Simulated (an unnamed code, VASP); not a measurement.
# GeSe: VASP beside the unnamed code, part 2 of 2

Aim: how closely do two programs agree when they are given the same cell, functional and k mesh? The structure shown is the end of the unnamed-code relaxation below.

VASP 6.6.1 and the unnamed code.

So far. Step 4 (Side by side): The largest component of a force difference here is 14 meV/Å. A gap on the mesh is an upper bound, since the band edges may lie between its points.

### 6. VASP: single point, PBE with D3(BJ), pair 2

Level of this step: PBE with D3(BJ); plane waves and PAW (Se, Ge_d) (VASP).

The same cell, functional, mesh and smearing now go to VASP, with its own data sets.

The input, INCAR:

```
SYSTEM = GeSe
PREC = Accurate
ENCUT = 500
EDIFF = 1E-06
NELM = 120
ISMEAR = -1
SIGMA = 0.02
LREAL = .FALSE.
ALGO = Normal
GGA = PE
IVDW = 12
NBANDS = 49
LORBIT = 11
LWAVE = .FALSE.
LCHARG = .FALSE.
ISIF = 2
LASPH = .TRUE.
GGA_COMPAT = .FALSE.
EFERMI = MIDGAP
KPAR = 2
```

The input, POSCAR:

```
GeSe
1.0
   10.9086696399      0.0000000000      0.0000000000
    0.0000000000      3.8736731313      0.0000000000
    0.0000000000      0.0000000000      4.3915944707
Se Ge
4 4
Direct
    0.8552423228      0.2500000000      0.4978855403
    0.1447576772      0.7500000000      0.5021144597
    0.6447576772      0.7500000000      0.9978855403
    0.3552423228      0.2500000000      0.0021144597
    0.1229042751      0.2500000000      0.1113815937
    0.8770957249      0.7500000000      0.8886184063
    0.3770957249      0.7500000000      0.6113815937
    0.6229042751      0.2500000000      0.3886184063
```

The input, KPOINTS:

```
Automatic mesh
0
Gamma
3 7 6
0 0 0
```

PAW data sets: Se and Ge_d (PBE family, release 64).

Started as:

```bash
$ mpirun -np 2 vasp_std
```

Numbers of over 12 decimals in the logs are rounded to 6 here.

The program printed:

```text
[... set-up lines as in an earlier step ...]
 entering main loop
       N       E                     dE             d eps       ncg     rms          rms(c)
DAV:   1     0.911922506386E+03    0.91192E+03   -0.35611E+04  3940   0.337E+03
DAV:   2     0.145325986230E+03   -0.76660E+03   -0.73424E+03  3144   0.957E+02
DAV:   3    -0.200785338732E+02   -0.16540E+03   -0.15793E+03  3612   0.225E+02
DAV:   4    -0.337688871143E+02   -0.13690E+02   -0.13459E+02  3797   0.707E+01
[...]
DAV:  11    -0.338333431688E+02   -0.30852E-04   -0.58312E-05  4061   0.521E-02    0.123E-02
DAV:  12    -0.338333383226E+02    0.48462E-05   -0.13453E-05  3355   0.198E-02    0.324E-03
DAV:  13    -0.338333387715E+02   -0.44888E-06   -0.25941E-06  2755   0.959E-03
   1 F= -.36707807E+02 E0= -.36707807E+02  d E =-.971455E-09
```

From OUTCAR (step 6):

```text
 Edisp (eV)   -2.87447

  Total       1.19049     1.16137     1.17536     0.00000     0.00000     0.00000
  in kB      10.27824    10.02683    10.14764     0.00000     0.00000     0.00000
  external pressure =       10.15 kB  Pullay stress =        0.00 kB

 POSITION                                       TOTAL-FORCE (eV/Angst)
 -----------------------------------------------------------------------------------
      9.32956      0.96842      2.18651         0.013289     -0.000000     -0.011001
      1.57911      2.90525      2.20508        -0.013289      0.000000      0.011001
      7.03345      2.90525      4.38231        -0.013289     -0.000000     -0.011001
      3.87522      0.96842      0.00929         0.013289     -0.000000      0.011001
      1.34072      0.96842      0.48914        -0.013017      0.000000     -0.013962
      9.56795      2.90525      3.90245         0.013017      0.000000      0.013962
      4.11361      2.90525      2.68494         0.013017      0.000000     -0.013962
      6.79506      0.96842      1.70665        -0.013017      0.000000      0.013962
 -----------------------------------------------------------------------------------
    total drift:                                0.000000      0.000000     -0.000000

  FREE ENERGIE OF THE ION-ELECTRON SYSTEM (eV)
  ---------------------------------------------------
  free  energy   TOTEN  =       -36.7078072702 eV

  energy  without entropy=      -36.7078072693  energy(sigma->0) =      -36.70780727

[... 1 part as in an earlier step ...]

[... 2 further parts left out ...]
[key lines of the parts left out:]
E-fermi :   4.6360
```

The run ends at a pressure of 1.02 GPa, with forces up to 0.019 eV/Å.

### 7. Differences

What differs besides the data sets and the points named for the pairs above, as far as they apply: the data sets hold 120 valence electrons in the unnamed code (on its PAW soft_1 files) and 80 in VASP. Total energies have different zeros and are not compared.

Both answers:

```csv
quantity,unnamed code,VASP,difference
pressure (GPa),0.99,1.02,-0.02
gap on the k mesh (eV),0.674,0.667,+0.007
```

The largest component of a force difference here is 14 meV/Å. A gap on the mesh is an upper bound, since the band edges may lie between its points.

### 8. The unnamed code: relaxation, PBE with D3(BJ)

This run makes the geometry at which the two programs are then compared. The cell compared in this pair holds 158.46 Å³, against 185.57 Å³ for the pair before.

The structure compared here is the end of the unnamed-code relaxation.

The input, input.yaml:

```yaml
crystal:
  lattice:
    - [10.9723730628, 0.0, 0.0]
    - [0.0, 3.8797319083, 0.0]
    - [0.0, 0.0, 4.4208820076]
  atoms:
    - { symbol: Se, position: [0.8547563427, 0.25, 0.4979751915] }
    - { symbol: Se, position: [0.1452436573, 0.75, 0.5020248085] }
    - { symbol: Se, position: [0.6452436573, 0.75, -0.0020248085] }
    - { symbol: Se, position: [0.3547563427, 0.25, 0.0020248085] }
    - { symbol: Ge, position: [0.1236142818, 0.25, 0.1132236293] }
    - { symbol: Ge, position: [0.8763857182, 0.75, 0.8867763707] }
    - { symbol: Ge, position: [0.3763857182, 0.75, 0.6132236293] }
    - { symbol: Ge, position: [0.6236142818, 0.25, 0.3867763707] }
kpoints:
  mp_grid: { grid: [3, 7, 6] }
scf:
  occupations: { method: fermi_dirac, width: 0.02 }
hamiltonian:
  xc: pbe
  pseudopotentials: { kind: paw, paw: { folder: soft_1 } }
  dispersion: d3bj
basis:
  ecutwfc: 600
output:
  forces: true
  stress: true
  write_density: true
  write_potential: true
  elf: true
  volumetric_format: npy
relax:
  f_tol: 0.005
  max_steps: 70
  cell: { stress_tol: 0.02, p_target: 6 }
```

Started as:

```bash
$ dft run input.yaml --threads 4 --pin off --max-ram 10240MiB --backend cpu --events-out ev --progress --plain --runs-dir out
```

The program printed:

```text
[...]
Crystal: 8 atoms, lattice volume = 188.196 Å³
Basis set: ecut = 600 eV, 6281 PW (Γ), exchange–correlation on 180×64×72 points (8 copies of the dense FFT grid, shifted against one another)
Bands: 72, of which v1, the nominal top of the filled ones, is band 60 counted from 1 (59 counted from 0)
Symmetry: 8 space group operations
[...]
k-points: 32 of 126
[...]
atoms:
    - { symbol: Se, position: [0.858029, 0.25, 0.489489] }
    - { symbol: Se, position: [0.141971, 0.750000, 0.510511] }
    - { symbol: Se, position: [0.641971, 0.750000, -0.010511] }
    - { symbol: Se, position: [0.358029, 0.25, 0.010511] }
    - { symbol: Ge, position: [0.114197, 0.25, 0.084937] }
    - { symbol: Ge, position: [0.885803, 0.750000, 0.915063] }
    - { symbol: Ge, position: [0.385803, 0.750000, 0.584937] }
    - { symbol: Ge, position: [0.614197, 0.25, 0.415063] }
[key lines of the parts left out:]
SCF converged after 9 iterations
Free energy (F): -39060.427303 eV
Fermi energy:    10.768036 eV
P = ⅓ Tr σ = 6.0110 GPa (60.110 kbar)
```

Wall time 1.9 min (4 threads of Arm Neoverse V1, shared host); peak memory 1.1 GiB.

### 9. VASP: single point, PBE with D3(BJ), pair 3

The same cell, functional, mesh and smearing now go to VASP, with its own data sets.

INCAR, as its differences from that of step 6:

```diff
@@ -18,3 +18,2 @@
 GGA_COMPAT = .FALSE.
-EFERMI = MIDGAP
 KPAR = 2
```

The input, POSCAR:

```
GeSe
1.0
   10.3962449543      0.0000000000      0.0000000000
    0.0000000000      3.7902947084      0.0000000000
    0.0000000000      0.0000000000      4.0212616045
Se Ge
4 4
Direct
    0.8580290377      0.2500000000      0.4894893417
    0.1419709623      0.7500000000      0.5105106583
    0.6419709623      0.7500000000      0.9894893417
    0.3580290377      0.2500000000      0.0105106583
    0.1141973607      0.2500000000      0.0849373807
    0.8858026393      0.7500000000      0.9150626193
    0.3858026393      0.7500000000      0.5849373807
    0.6141973607      0.2500000000      0.4150626193
```

KPOINTS is that of step 6.

Started as:

```bash
$ mpirun -np 2 vasp_std
```

The program printed:

```text
[... set-up lines as in an earlier step ...]
 entering main loop
       N       E                     dE             d eps       ncg     rms          rms(c)
DAV:   1     0.912109093355E+03    0.91211E+03   -0.35086E+04  3970   0.363E+03
DAV:   2     0.150395204058E+03   -0.76171E+03   -0.72966E+03  3136   0.981E+02
DAV:   3    -0.194648329508E+02   -0.16986E+03   -0.16197E+03  3605   0.231E+02
DAV:   4    -0.329297363212E+02   -0.13465E+02   -0.13194E+02  3795   0.709E+01
[...]
DAV:  11    -0.330517043275E+02   -0.15753E-04   -0.28620E-05  4341   0.452E-02    0.685E-03
DAV:  12    -0.330517030851E+02    0.12424E-05   -0.44867E-06  3203   0.143E-02    0.283E-03
DAV:  13    -0.330517029299E+02    0.15522E-06   -0.85618E-07  2194   0.468E-03
   1 F= -.36155498E+02 E0= -.36155213E+02  d E =-.570880E-03
```

Parts of OUTCAR (step 9):

```text
 Edisp (eV)   -3.10380

  Total       6.03069     6.02074     6.01106     0.00000     0.00000     0.00000
  in kB      60.97698    60.87633    60.77846     0.00000     0.00000     0.00000
  external pressure =       60.88 kB  Pullay stress =        0.00 kB

 POSITION                                       TOTAL-FORCE (eV/Angst)
 -----------------------------------------------------------------------------------
      8.92028      0.94757      1.96836         0.007624     -0.000000     -0.009576
      1.47596      2.84272      2.05290        -0.007624      0.000000      0.009576
      6.67409      2.84272      3.97900        -0.007624     -0.000000     -0.009576
      3.72216      0.94757      0.04227         0.007624     -0.000000      0.009576
      1.18722      0.94757      0.34156        -0.014261     -0.000000     -0.009970
      9.20902      2.84272      3.67971         0.014261     -0.000000      0.009970
      4.01090      2.84272      2.35219         0.014261      0.000000     -0.009970
      6.38535      0.94757      1.66908        -0.014261     -0.000000      0.009970
 -----------------------------------------------------------------------------------
    total drift:                                0.000000      0.000000     -0.000000

  FREE ENERGIE OF THE ION-ELECTRON SYSTEM (eV)
  ---------------------------------------------------
  free  energy   TOTEN  =       -36.1554984145 eV

  energy  without entropy=      -36.1549275350  energy(sigma->0) =      -36.15521297

[... 1 part as in an earlier step ...]

[... 2 further parts left out ...]
[key lines of the parts left out:]
E-fermi :   6.0832
```

The k-mesh is coarse for a metal.

The run ends at a pressure of 6.09 GPa, with forces up to 0.017 eV/Å.

### 10. Differences

What differs besides the data sets and the points named for the pairs above, as far as they apply: the data sets hold 120 valence electrons in the unnamed code (on its PAW soft_1 files) and 80 in VASP. Total energies have different zeros and are not compared.

Compared:

```csv
quantity,unnamed code,VASP,difference
pressure (GPa),6.01,6.09,-0.08
```

The largest component of a force difference here is 15 meV/Å.

### 11. Outcome

```json
{"difference in gap on the k mesh (single point, PBE with D3(BJ), pair 1)": "0.0070 eV", "r.m.s. force difference (single point, PBE with D3(BJ), pair 1)": "9.5 meV/Å", "difference in gap on the k mesh (single point, PBE with D3(BJ), pair 2)": "0.0073 eV", "r.m.s. force difference (single point, PBE with D3(BJ), pair 2)": "9.7 meV/Å", "difference in pressure (single point, PBE with D3(BJ), pair 3)": "-0.077 GPa", "r.m.s. force difference (single point, PBE with D3(BJ), pair 3)": "9.2 meV/Å"}
```

The r.m.s. force difference is 9.7 meV/Å (single point, PBE with D3(BJ), pair 2), within the 12 meV/Å picked in this series as the mark of a large difference. The data sets hold unlike numbers of valence electrons (120 in the unnamed code and 80 in VASP), so part of the differences may come from the potentials. Such differences can come from data sets, numerical settings and the points named under the comparisons, not from the functional's error against experiment.

[Lines on the potential files, build, host, timing and source positions are cut from VASP's logs without a mark.]

[Logs are printed without paths, hosts, clocks, repeated set-up lines and the standing remarks that a program may print on its own settings, such as how far it seeks lower states.]

[Hosts, paths, dates, database ids (printed as entryN), source tags and the programs' standing remarks are cut or masked in the printed files.]

[VASP runs that did not converge can be left out without a line of their own.]
